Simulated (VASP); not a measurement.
# HfOs in VASP: a series of runs

The runs below take HfOs through single point, with PBEsol.

All numbers are computed with VASP 6.6.1; they aren't measurements. Logs are shortened: lines on timing, memory, paths and dates and some standing lists are left out, and cuts for length are marked.

## Step 1: The cell of the first run

The structure is cubic, space group Pm-3m (No. 221). Conventional cell: a = 3.239 Å, b = 3.239 Å, c = 3.239 Å, α = 90.00°, β = 90.00°, γ = 90.00°. Within 3.7 Å of Hf (site symmetry m-3m) lie 8 Os at 2.81 Å and 6 Hf at 3.24 Å. Within 3.7 Å of Os (site symmetry m-3m) lie 8 Hf at 2.81 Å and 6 Os at 3.24 Å.

## Step 2: Single point, PBEsol

The input, INCAR:

```
SYSTEM = HfOs
ALGO = Normal
EDIFF = 1E-6
ENCUT = 520
GGA = PS
ISIF = 2
ISMEAR = 1
LASPH = .TRUE.
LCHARG = .TRUE.
LELF = .TRUE.
LREAL = .FALSE.
LVHAR = .TRUE.
LWAVE = .FALSE.
NBANDS = 16
NELM = 80
PREC = Accurate
SIGMA = 0.1
```

The input, KPOINTS:

```
k-points
0
G
  10 10 10
  0 0 0
```

The input, POSCAR:

```
HfOs
1.0
    3.2390000000      0.0000000000      0.0000000000
    0.0000000000      3.2390000000      0.0000000000
    0.0000000000      0.0000000000      3.2390000000
Hf Os
1 1
Direct
    0.0000000000      0.0000000000      0.0000000000
    0.5000000000      0.5000000000      0.5000000000
```

Potentials or basis: VASP PAW PBE potentials, release 64 (Hf_pv, Os).

Run with:

```bash
> cat potpaw_PBE.64/Hf_pv/POTCAR potpaw_PBE.64/Os/POTCAR > POTCAR
> mpirun -np 1 vasp_std > vasp.out
```

OUTCAR:

```text
SYSTEM = HfOs
   EDIFF = 1E-6
   ENCUT = 520
   GGA = PS
   ISIF = 2
   ISMEAR = 1
   LASPH = .TRUE.
   LREAL = .FALSE.
   NELM = 80
   PREC = Accurate

 ion  position               nearest neighbor table
   1  0.000  0.000  0.000-   2 2.81   2 2.81   2 2.81   2 2.81   2 2.81   2 2.81   2 2.81   2 2.81

   2  0.500  0.500  0.500-   1 2.81   1 2.81   1 2.81   1 2.81   1 2.81   1 2.81   1 2.81   1 2.81

  LATTYP: Found a simple cubic cell.
 ALAT       =     3.2390000000

  Lattice vectors:

 A1 = (   3.2390000000,   0.0000000000,   0.0000000000)
 A2 = (   0.0000000000,   3.2390000000,   0.0000000000)
 A3 = (   0.0000000000,   0.0000000000,   3.2390000000)

Analysis of symmetry for initial positions (statically):
=====================================================================
 Subroutine PRICEL returns:
 Original cell was already a primitive cell.

 Routine SETGRP: Setting up the symmetry group for a
 simple cubic supercell.

 Subroutine GETGRP returns: Found 48 space group operations
 (whereof 48 operations were pure point group operations)
 out of a pool of 48 trial point group operations.

The static configuration has the point symmetry O_h .

Analysis of symmetry for dynamics (positions and initial velocities):
=====================================================================
 Subroutine PRICEL returns:
 Original cell was already a primitive cell.

 Routine SETGRP: Setting up the symmetry group for a
 simple cubic supercell.

 Subroutine GETGRP returns: Found 48 space group operations
 (whereof 48 operations were pure point group operations)
 out of a pool of 48 trial point group operations.

The dynamic configuration has the point symmetry O_h .

 Subroutine INISYM returns: Found 48 space group operations
 (whereof 48 operations are pure point group operations),
 and found     1 'primitive' translations

----------------------------------------------------------------------------------------

                                     Primitive cell

  volume of cell :      33.9807

  direct lattice vectors                    reciprocal lattice vectors
     3.239000000  0.000000000  0.000000000     0.308737265  0.000000000  0.000000000
     0.000000000  3.239000000  0.000000000     0.000000000  0.308737265  0.000000000
     0.000000000  0.000000000  3.239000000     0.000000000  0.000000000  0.308737265

  length of vectors
     3.239000000  3.239000000  3.239000000     0.308737265  0.308737265  0.308737265
[... 74 lines left out ...]
   ICHARG =      2    charge: 1-file 2-atom 10-const
   ISPIN  =      1    spin polarized calculation?
   LNONCOLLINEAR =      F non collinear calculations
   LSORBIT =      F    spin-orbit coupling
   LASPH  =      T    aspherical Exc in radial PAW
   ENCUT  =  520.0 eV  38.22 Ry    6.18 a.u.   6.02  6.02  6.02*2*pi/ulx,y,z
   NELM   =     80;   NELMIN=  2; NELMDL= -5     # of ELM steps
   EDIFF  = 0.1E-05   stopping-criterion for ELM
   LREAL  =      F    real-space projection
   EDIFFG = 0.1E-04   stopping-criterion for IOM
   NSW    =      0    number of steps for IOM
   IBRION =     -1    ionic relax: 0-MD 1-quasi-New 2-CG
   NFREE  =      0    steps in history (QN), initial steepest desc. (CG)
   ISIF   =      2    stress and relaxation
   ISYM   =      2    0-nonsym 1-usesym 2-fastsym
   POTIM  = 0.5000    time-step for ionic-motion
   TEBEG  =    0.0;   TEEND  =   0.0 temperature during run
   PSTRESS=    0.0 pullay stress
   NELECT =      18.0000    total number of electrons
   NUPDOWN=      -1.0000    fix difference up-down
   EMIN   =  10.00;   EMAX   =-10.00  energy-range for DOS
   EFERMI =   0.00;   METHOD = LEGACY
   ISMEAR =     1;   SIGMA  =   0.10  broadening in eV -4-tet -1-fermi 0-gaus
   EFERMI_NEDOS =   21; number of points for ismear=-14 and -15
   IALGO  =     38    algorithm
   IMIX   =      4    mixing-type and parameters
     AMIX     =   0.40;   BMIX     =  1.00
     AMIX_MAG =   1.60;   BMIX_MAG =  1.00
  volume/ion in A,a.u.               =      16.99       114.66
  Fermi-wavevector in a.u.,A,eV,Ry     =   1.324610  2.503150 23.872671  1.754592
  Thomas-Fermi vector in A             =   2.454132
   LORBIT       =      0    0 simple, 1 ext, 2 COOP (PROOUT), +10 PAW based schemes
   GGA     = PS    functional components
   LHFCALC =     F    Hartree Fock is set to
   AEXX    =    0.0000 exact exchange contribution
   IVDW    =     0    specifies the selected vdW correction
   LEPSILON=     F    determine dielectric tensor
   LRPA    =     F    only Hartree local field effects (RPA)
 non-spin polarized calculation
 Methfessel and Paxton  Order N= 1 SIGMA  =   0.10
  energy-cutoff  :      520.00
  volume of cell :       33.98
 maximum number of plane-waves:       934
   NGX = 13   NGY = 13   NGZ = 13

 number of electron      18.0000002 magnetization

 Free energy of the ion-electron system (eV)
  ---------------------------------------------------
  ext. energy  EPLUGINS =         0.00000000
  ---------------------------------------------------
  free energy    TOTEN  =       -24.13410573 eV

  energy without entropy =      -24.13326879  energy(sigma->0) =      -24.13382675

 E-fermi :   6.9901     XC(G=0): -12.8721

 val. band max:        6.9277251524   @ k =   0.4000   0.1000   0.0000
 cond. band min:       7.0025062442   @ k =   0.5000   0.4000   0.1000
 fundamental gap:      0.0747810918
 Fermi energy:         6.9900914505

 k-point     1 :       0.0000    0.0000    0.0000
  band No.  band energies     occupation
      1     -23.3367      2.00000
      2     -23.3367      2.00000
      3     -23.3367      2.00000
      4      -2.0965      2.00000
      5       1.6112      2.00000
      6       1.6112      2.00000
[... 433 lines left out ...]
      3     -23.3586      2.00000
      4       0.0996      2.00000
      5       2.7010      2.00000
      6       2.9053      2.00000
[... 8 lines left out ...]
     15      13.6940      0.00000
     16      18.8370      0.00000

 [... further k-points ...]
[... 5 lines left out ...]
  --------------------------------------------------------------------------------------
  -------------------------------------------------------------------------------------
  Total       -0.9690719     -0.9690719     -0.9690719     -0.0000000     -0.0000000      0.0000000
  in kB      -45.6913225    -45.6913225    -45.6913225     -0.0000000     -0.0000000      0.0000000
  external PRESSURE =     -45.6913225 kB  Pullay stress =       0.0000000 kB

 VOLUME and BASIS-vectors are now :
 -----------------------------------------------------------------------------
  energy-cutoff  :      520.00
  volume of cell :       33.98
      direct lattice vectors                 reciprocal lattice vectors
     3.239000000  0.000000000  0.000000000     0.308737265  0.000000000  0.000000000
     0.000000000  3.239000000  0.000000000     0.000000000  0.308737265  0.000000000
     0.000000000  0.000000000  3.239000000     0.000000000  0.000000000  0.308737265

 POSITION                                       TOTAL-FORCE (eV/Angst)
 -----------------------------------------------------------------------------------
      0.00000      0.00000      0.00000         0.000000      0.000000      0.000000
      1.61950      1.61950      1.61950         0.000000      0.000000      0.000000
 -----------------------------------------------------------------------------------
    total drift:                                0.000000      0.000000     -0.000000

  FREE ENERGIE OF THE ION-ELECTRON SYSTEM (eV)
  ---------------------------------------------------
  free  energy   TOTEN  =       -24.1341057252 eV

  energy  without entropy=      -24.1332687866  energy(sigma->0) =      -24.13382675
```

stdout:

```text
POSCAR found type information on POSCAR HfOs
 POSCAR found :  2 types and       2 ions
 scaLAPACK will be used
 -----------------------------------------------------------------------------
|                                                                             |
|                                                                             |
|     You enforced a specific xc type in the INCAR file but a different       |
|     I HOPE YOU KNOW WHAT YOU ARE DOING!                                     |
|                                                                             |
 -----------------------------------------------------------------------------

 LDA part: xc-table for (Slater+PW92), standard interpolation
 POSCAR, INCAR and KPOINTS ok, starting setup
 FFT: planning ... GRIDC
 FFT: planning ... GRID_SOFT
 FFT: planning ... GRID
 WAVECAR not read
 entering main loop
```

It used 30 s of CPU time on 1 thread of AMD EPYC 7R13 Processor (Zen 3) (shared host).

Results:

```
Free energy            : -24.1341 eV
Pressure               : -4.6 GPa
Band gap on the k mesh : zero (band 9 reaches 7.62 eV, above the bottom of band 10 at 6.27 eV)
```

Caveat: the PAW data sets were made with another functional, which shifts forces and pressure a little; spin-orbit coupling is left out, which moves the levels of the heavy elements.

## Step 3: Single point, PBEsol

The input, INCAR:

```
PREC     = Accurate       # precision mode
ENCUT    = 520            # plane-wave cutoff, eV
EDIFF    = 1E-6           # SCF threshold, eV
ISMEAR   = 1              # smearing method
SIGMA    = 0.1            # smearing width, eV
LREAL    = F              # projectors in reciprocal space
LASPH    = T              # aspherical terms in the spheres
NELM     = 60             # most SCF steps
ALGO     = Normal         # electronic algorithm
ISIF     = 2              # what is computed and relaxed
LWAVE    = F              # write WAVECAR
LCHARG   = F              # write CHGCAR
GGA      = PS             # functional
NBANDS   = 16             # bands
```

The input, KPOINTS:

```
Automatic mesh
0
Gamma
  10 10 10
```

Edit POSCAR of step 2 so:

```diff
@@ -8,3 +8,3 @@
 Direct
-    0.0000000000      0.0000000000      0.0000000000
+    0.0000000000      0.0000000000     -0.0154368632
     0.5000000000      0.5000000000      0.5000000000
```

Potentials or basis: VASP PAW PBE potentials, release 64 (Hf_pv, Os).

Run with:

```bash
> cat potpaw_PBE.64/Hf_pv/POTCAR potpaw_PBE.64/Os/POTCAR > POTCAR
> mpirun -np 1 vasp_std > vasp.out
```

It used 60 s of CPU time on 1 thread of AMD EPYC 7R13 Processor (Zen 3) (shared host).

Results (log left out):

* Free energy: -24.1241 eV
* Pressure: -4.3 GPa
* Largest force: 0.401 eV/Å
* Band gap on the k mesh: zero (band 9 reaches 7.61 eV, above the bottom of band 10 at 6.25 eV)

Forces on the atoms (eV/Å):
```
Hf   0.000  0.000  0.401
Os   0.000  0.000 -0.401
```

Levels at points of the mesh, in eV from the Fermi level:
```tsv
k point	band 7	band 8	band 9	band 10	band 11	band 12
(0.00, 0.00, 0.00)	-1.64	-1.63	-1.63	2.41	2.46	6.01
(0.50, 0.00, 0.00)	-1.90	-1.83	-0.91	-0.75	0.98	1.34
(0.00, 0.00, 0.50)	-1.82	-1.82	-0.97	-0.74	0.98	1.32
(0.50, 0.50, 0.00)	-3.40	0.45	0.61	0.80	0.80	3.22
(0.00, 0.50, 0.50)	-3.41	0.45	0.58	0.79	0.85	3.25
(0.50, 0.50, 0.50)	-2.10	-2.10	-2.10	0.55	0.55	4.13
```

Caveat: the PAW data sets were made with another functional, which shifts forces and pressure a little; spin-orbit coupling is left out, which moves the levels of the heavy elements.
